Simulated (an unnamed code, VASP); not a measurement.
# NiGe in two plane-wave programs

Wanted: the spread between two codes on one cell, functional and k mesh. The two relaxations start from unlike cells of this crystal (the structure described is the unnamed code's start), so only their ends are compared.

Calculated with the unnamed code; plane waves, with VASP 6.6.1 beside it; BLYP with D3(BJ).

## (1) Starting point

The structure is orthorhombic, space group Pnma (No. 62). The conventional cell has a = 5.381 Å, b = 3.428 Å, c = 5.811 Å, α = 90.00°, β = 90.00°, γ = 90.00°. Nearest to Ni lie 6 Ge at 2.33 to 2.49 Å. Nearest to Ge lie 6 Ni at 2.33 to 2.49 Å. Farther neighbours are not listed.

## (2) the unnamed code: relaxation of cell and atoms, BLYP with D3(BJ)

The unnamed code runs on its default PAW (the set named soft_2) files.

The relaxed volume is the usual yardstick between codes: in a stiff, nearly cubic crystal its relative difference is about their pressure difference at one cell divided by the bulk modulus.

input.yaml reads:

```yaml
crystal:
  lattice:
    - [5.381, 0.0, 0.0]
    - [0.0, 3.428, 0.0]
    - [0.0, 0.0, 5.811]
  atoms:
    - { symbol: Ni, position: [0.995, 0.75, 0.19] }
    - { symbol: Ni, position: [0.005, 0.25, 0.81] }
    - { symbol: Ni, position: [0.505, 0.25, 0.69] }
    - { symbol: Ni, position: [0.495, 0.75, 0.31] }
    - { symbol: Ge, position: [0.812, 0.75, 0.583] }
    - { symbol: Ge, position: [0.188, 0.25, 0.417] }
    - { symbol: Ge, position: [0.688, 0.25, 0.083] }
    - { symbol: Ge, position: [0.312, 0.75, 0.917] }
kpoints:
  mp_grid: { grid: [6, 10, 6] }
hamiltonian:
  xc: blyp
  dispersion: d3bj
scf:
  occupations: { method: gaussian, width: 0.1 }
output:
  forces: true
  stress: true
  eigenvalues: true
relax:
  adjacent_minimum: "off"
  f_tol: 0.005
  max_steps: 60
  cell: { stress_tol: 0.03 }
```

Started as:

```
$ dft run input.yaml --threads 4 --pin off --max-ram 16384MiB --backend cpu --events-out ev --progress --plain --runs-dir out
```

Numbers of over 12 decimals in the logs are rounded to 6 here.

The program printed:

```text
Engine: dft, aarch64-unknown-linux-gnu
Pseudopotentials: kind: paw
Pseudopotential: Ni, paw, valence charge 18, recommended cutoff 420 eV (normal), Ni.paw
Pseudopotential: Ge, paw, valence charge 14, recommended cutoff 420 eV (normal), Ge.paw
Functional definition: BLYP
  parameter beta = 0.0042
  parameter a = 0.04918
  parameter b = 0.132
  parameter c = 0.2533
  parameter d = 0.349
  exchange = b88_x(beta = beta)
  correlation = lyp_c(a = a, b = b, c = c, d = d)
Crystal: 8 atoms, lattice volume = 107.190 Å³
Basis set: ecut = 420 eV, 2113 PW (Γ), exchange–correlation on 72×48×80 points (8 copies of the dense FFT grid, shifted against one another)
Bands: 77, of which v1, the nominal top of the filled ones, is band 64 counted from 1 (63 counted from 0)
Symmetry: 8 space group operations
Space group: Pnma (ITA 62), of the structure as read, at distance tolerance 4.8e-5 Å
k-points: 96 of 360
Non-local potential: Ni, projectors of the file, l = 0: 3, l = 1: 2, l = 2: 3, l = 3: 1
Non-local potential: Ge, projectors of the file, l = 0: 2, l = 1: 2, l = 2: 3, l = 3: 1
PAW form: soft (Blöchl's): semilocal exchange-correlation on the pseudo side does not see the compensation charge
PAW frozen core: Ni, regenerated for the run's functional, and the local potential with it (the file was generated under x = pbe(κ = 0.804, μ = 0.219515), c = pbe(β = 0.066725))
PAW frozen core: Ge, regenerated for the run's functional, and the local potential with it (the file was generated under x = pbe(κ = 0.804, μ = 0.219515), c = pbe(β = 0.066725))
PAW one-centre angular grid: Ni, 590 points (default); XC on 64 Gauss nodes
PAW one-centre angular grid: Ge, 590 points (default); XC on 64 Gauss nodes
Initial density: superposition of atomic densities (neutral atoms: chi_scale 0, normalization atom), corrected by the library's trained network
Initial wavefunctions: pseudopotential atomic-orbital guess
Functional: x = b88, c = lyp
SCF iter   1: F=—  HF=-40623.174619 eV  |F-HF|=—  |Δ(HF+E_count)|=         —  Δρ=2.57e-2  dr2=5.45e-1  ethr=1.77e-3  ⟨swp⟩=5.2  Hψ=23500  notcnv=0  defer=199
preconditioner: auto → Kerker (q_TF=auto, 2.810 Å⁻¹)  [metal: Δε(μ)=0.043 eV  Ē_g=17.012 eV  σ=0.100 eV  W_gap=0.24  n_scr=38 (ndim 8)  ℏωp=35.1 eV  f_vac=0.000  D(μ)=2.57/eV (n_scr^D=10)]
SCF iter   2: F=—  HF=-40623.119740 eV  |F-HF|=—  |Δ(HF+E_count)|=   5.49e-2  Δρ=8.80e-3  dr2=8.77e-2  ethr=4.26e-4  ⟨swp⟩=2.0  Hψ=9239  notcnv=0  defer=535
SCF iter   3: F=—  HF=-40623.105461 eV  |F-HF|=—  |Δ(HF+E_count)|=   1.43e-2  Δρ=3.77e-3  dr2=1.86e-2  ethr=6.85e-5  ⟨swp⟩=1.0  Hψ=6853  notcnv=0  defer=535
SCF iter   4: F=—  HF=-40623.103306 eV  |F-HF|=—  |Δ(HF+E_count)|=   2.15e-3  Δρ=1.33e-3  dr2=1.44e-3  ethr=1.45e-5  ⟨swp⟩=2.0  Hψ=8215  notcnv=0  defer=535
SCF iter   5: F=—  HF=-40623.103377 eV  |F-HF|=—  |Δ(HF+E_count)|=   7.07e-5  Δρ=2.49e-4  dr2=8.19e-5  ethr=1.12e-6  ⟨swp⟩=2.4  Hψ=9687  notcnv=0  defer=535
SCF iter   6: F=—  HF=-40623.103394 eV  |F-HF|=—  |Δ(HF+E_count)|=   1.76e-5  Δρ=1.30e-4  dr2=1.54e-5  ethr=6.40e-8  ⟨swp⟩=2.1  Hψ=11165  notcnv=0  defer=535
SCF iter   7: F=—  HF=-40623.103390 eV  |F-HF|=—  |Δ(HF+E_count)|=   3.89e-6  Δρ=6.49e-5  dr2=3.79e-6  ethr=1.20e-8  ⟨swp⟩=2.0  Hψ=11215  notcnv=0  defer=535
SCF iter   8: F=—  HF=-40623.103391 eV  |F-HF|=—  |Δ(HF+E_count)|=   8.52e-7  Δρ=1.97e-5  dr2=3.48e-7  ethr=2.96e-9  ⟨swp⟩=2.0  Hψ=11303  notcnv=0  defer=535
SCF iter   9: F=-40623.103391 eV  HF=-40623.103391 eV  |F-HF|=7.17e-9  |Δ(HF+E_count)|=   2.30e-7  Δρ=5.48e-6  dr2=2.82e-8  ethr=7.81e-11  ⟨swp⟩=8.8  Hψ=31923  notcnv=0
SCF 1 converged in 9 iterations: F = -40623.103391 eV  dr2 = 2.82e-8
  greatest PAW one-centre occupation: 1.001 electrons in one spin orbital (limit 2), on the Ni atom at site 1 (counted from 0), in its partial waves of l = 1
relax step   1: F+E_penalty+E_count = -40623.10339146 eV  Δ(F+E_penalty+E_count) = +0.000e0 eV  max|allowed force component| = 1.252e-1 eV/Å  Δτ_max = 0.0000 Å  P = +1.465 GPa  Ω = 107.190 Å³  (9 SCF iters, dr2 threshold 1.00e-7 eV, accepted)
[...]
relax step   5: F+E_penalty+E_count = -40623.12425949 eV  Δ(F+E_penalty+E_count) = -5.631e-6 eV  max|allowed force component| = 1.061e-3 eV/Å  Δτ_max = 0.0006 Å  P = -0.011 GPa  Ω = 108.668 Å³  energy of the carried Pulay correction = -5.582e-4 eV  (6 SCF iters, dr2 threshold 3.15e-9 eV, accepted)
[...]
relax step   6: F+E_penalty+E_count = -40623.12482299 eV  Δ(F+E_penalty+E_count) = -5.635e-4 eV  max|allowed force component| = 1.091e-3 eV/Å  Δτ_max = 0.0000 Å  P = -0.008 GPa  Ω = 108.668 Å³  stress off target by 1.05e-2 GPa  SCF on the basis re-selected at this cell (its energy is not comparable with the rows above)  (8 SCF iters)
basis re-selected at this cell: Δ(F+E_penalty+E_count) = -5.635e-4 eV, ΔP = +0.002 GPa vs the last step (what re-selecting the basis moved, of the pressure what is left beyond the Pulay correction that the steps carried, after the strain that the cell walked since its last selection, with what the two solves' SCF thresholds leave and, on support functions, any second-order correction that the steps lacked; it is no measure of the basis error at this ecutwfc). The dense FFT grid was sized anew with the basis: this SCF ran on 40×24×40 points, the steps before it on 36×24×40, so part of this shift can come from that change (see relax.cell in the input reference). [rest of the remark cut]
SCF converged after 8 iterations
Free energy (F): -40623.124823 eV
Harris-Foulkes:  -40623.124823 eV  (|F-HF|=1.46e-11)
Internal energy: -40623.111776 eV  (E = F + TS)
E sigma→0 (E₀):  -40623.118300 eV
Entropy (-TS):   -0.013047 eV (-1.631 meV/atom)
Fermi energy:    15.697779 eV
--- Per-component energies (eV) ---
  E_band       = -1542.257767
  E_kinetic    = 1596.235417
  E_local      = -23560.646231  (includes V_loc(G=0)·N_el)
  E_nonlocal   = 4191.115806
  E_hartree    = 10141.837571
  E_xc         = -635.051575
  E_vxc        = -686.028684  (∫ρ·V_xc dr)
  E_paw        = -14700.225869  (= ΣΔE_a)
  E_vpaw       = -3366.612348  (= ΣTr[D̂ρ^β])
  E_aug_tail   = 0.003001  (compensation charges beyond the density's cutoff)
  E_ewald      = -17648.855628
  E_disp       = -7.982290  (pairwise vdW)
  E_core_change = 0.458022  (= ΣΔE_core)
  E_smearing   = -0.013047  (= −TS)
  E_closure    = -0.000000  (closes the sum)
  Σ components = -40623.124823   (vs F -40623.124823, Δ=0.00e0)
--- Forces (eV/Å), atoms counted from 1 ---
  atom   1  Ni     0.00109115     0.00000000     0.00096925
  atom   2  Ni    -0.00109115    -0.00000000    -0.00096925
  atom   3  Ni    -0.00109115     0.00000000     0.00096925
  atom   4  Ni     0.00109115    -0.00000000    -0.00096925
  atom   5  Ge     0.00007070     0.00000000    -0.00025724
  atom   6  Ge    -0.00007070    -0.00000000     0.00025724
  atom   7  Ge    -0.00007070    -0.00000000    -0.00025724
  atom   8  Ge     0.00007070     0.00000000     0.00025724
  max |Σ_I F_I| component: 2.60e-18 eV/Å
--- Stress (GPa, compression-positive) ---
       -0.004726      -0.000000       0.000000
       -0.000000      -0.010523      -0.000000
        0.000000      -0.000000      -0.009132
  P = ⅓ Tr σ = -0.0081 GPa (-0.081 kbar)
--- Band table (eV; the first three rows and the last of 96) ---
  k-point 0: bands = [... 60 lower, 14.0044, 14.5542, 14.8189, 15.1777, 16.2473, 16.4973, 19.7361, 19.9480, ... 9 higher]
  k-point 1: bands = [... 60 lower, 14.2298, 14.4208, 14.8514, 15.5019, 16.5386, 16.7071, 18.9441, 19.4487, ... 9 higher]
  k-point 2: bands = [... 60 lower, 14.1767, 14.4616, 14.9881, 16.1920, 16.4642, 17.2693, 17.9820, 18.9981, ... 9 higher]
  k-point 95: bands = [... 60 lower, 14.1544, 14.1544, 14.1544, 14.1544, 18.0882, 18.0882, 18.0882, 18.0882, ... 9 higher]
--- Relaxed structure (5 steps of the walk, 5 accepted, 1 SCFs on fresh bases) ---
  F+E_penalty+E_count = -40623.12482299 eV   max|allowed force component| = 1.091e-3 eV/Å   (the final SCF, on the basis selected at the relaxed cell)
  cell:  # Å, volume = 108.6676 Å³
    - [5.424327, 0.0, 0.0]
    - [0.0, 3.421493, 0.0]
    - [0.0, 0.0, 5.855159]
  atoms:
    - { symbol: Ni, position: [0.995943, 0.75, 0.193765] }
    - { symbol: Ni, position: [0.00405667, 0.250000, 0.806235] }
    - { symbol: Ni, position: [0.504057, 0.250000, 0.693765] }
    - { symbol: Ni, position: [0.495943, 0.75, 0.306235] }
    - { symbol: Ge, position: [0.806622, 0.75, 0.584500] }
    - { symbol: Ge, position: [0.193378, 0.250000, 0.415500] }
    - { symbol: Ge, position: [0.693378, 0.250000, 0.084500] }
    - { symbol: Ge, position: [0.306622, 0.75, 0.915500] }
```

The job ended after 72 s (4 threads of Arm Neoverse V2, shared host; peak memory 0.93 GiB).

The column dr2 measures how far the density is from self-consistency, as an energy; F and HF (Harris–Foulkes) agree once it is small.

(Continued in part 2 of 2.)

[Lines on the potential files, build, host, timing and source positions are cut from VASP's logs without a mark.]

[Logs are printed without paths, hosts, clocks, repeated set-up lines and the standing remarks that a program may print on its own settings, such as how far it seeks lower states.]

[Hosts, paths, dates, database ids (printed as entryN), source tags and the programs' standing remarks are cut or masked in the printed files.]

[VASP runs that did not converge can be left out without a line of their own.]
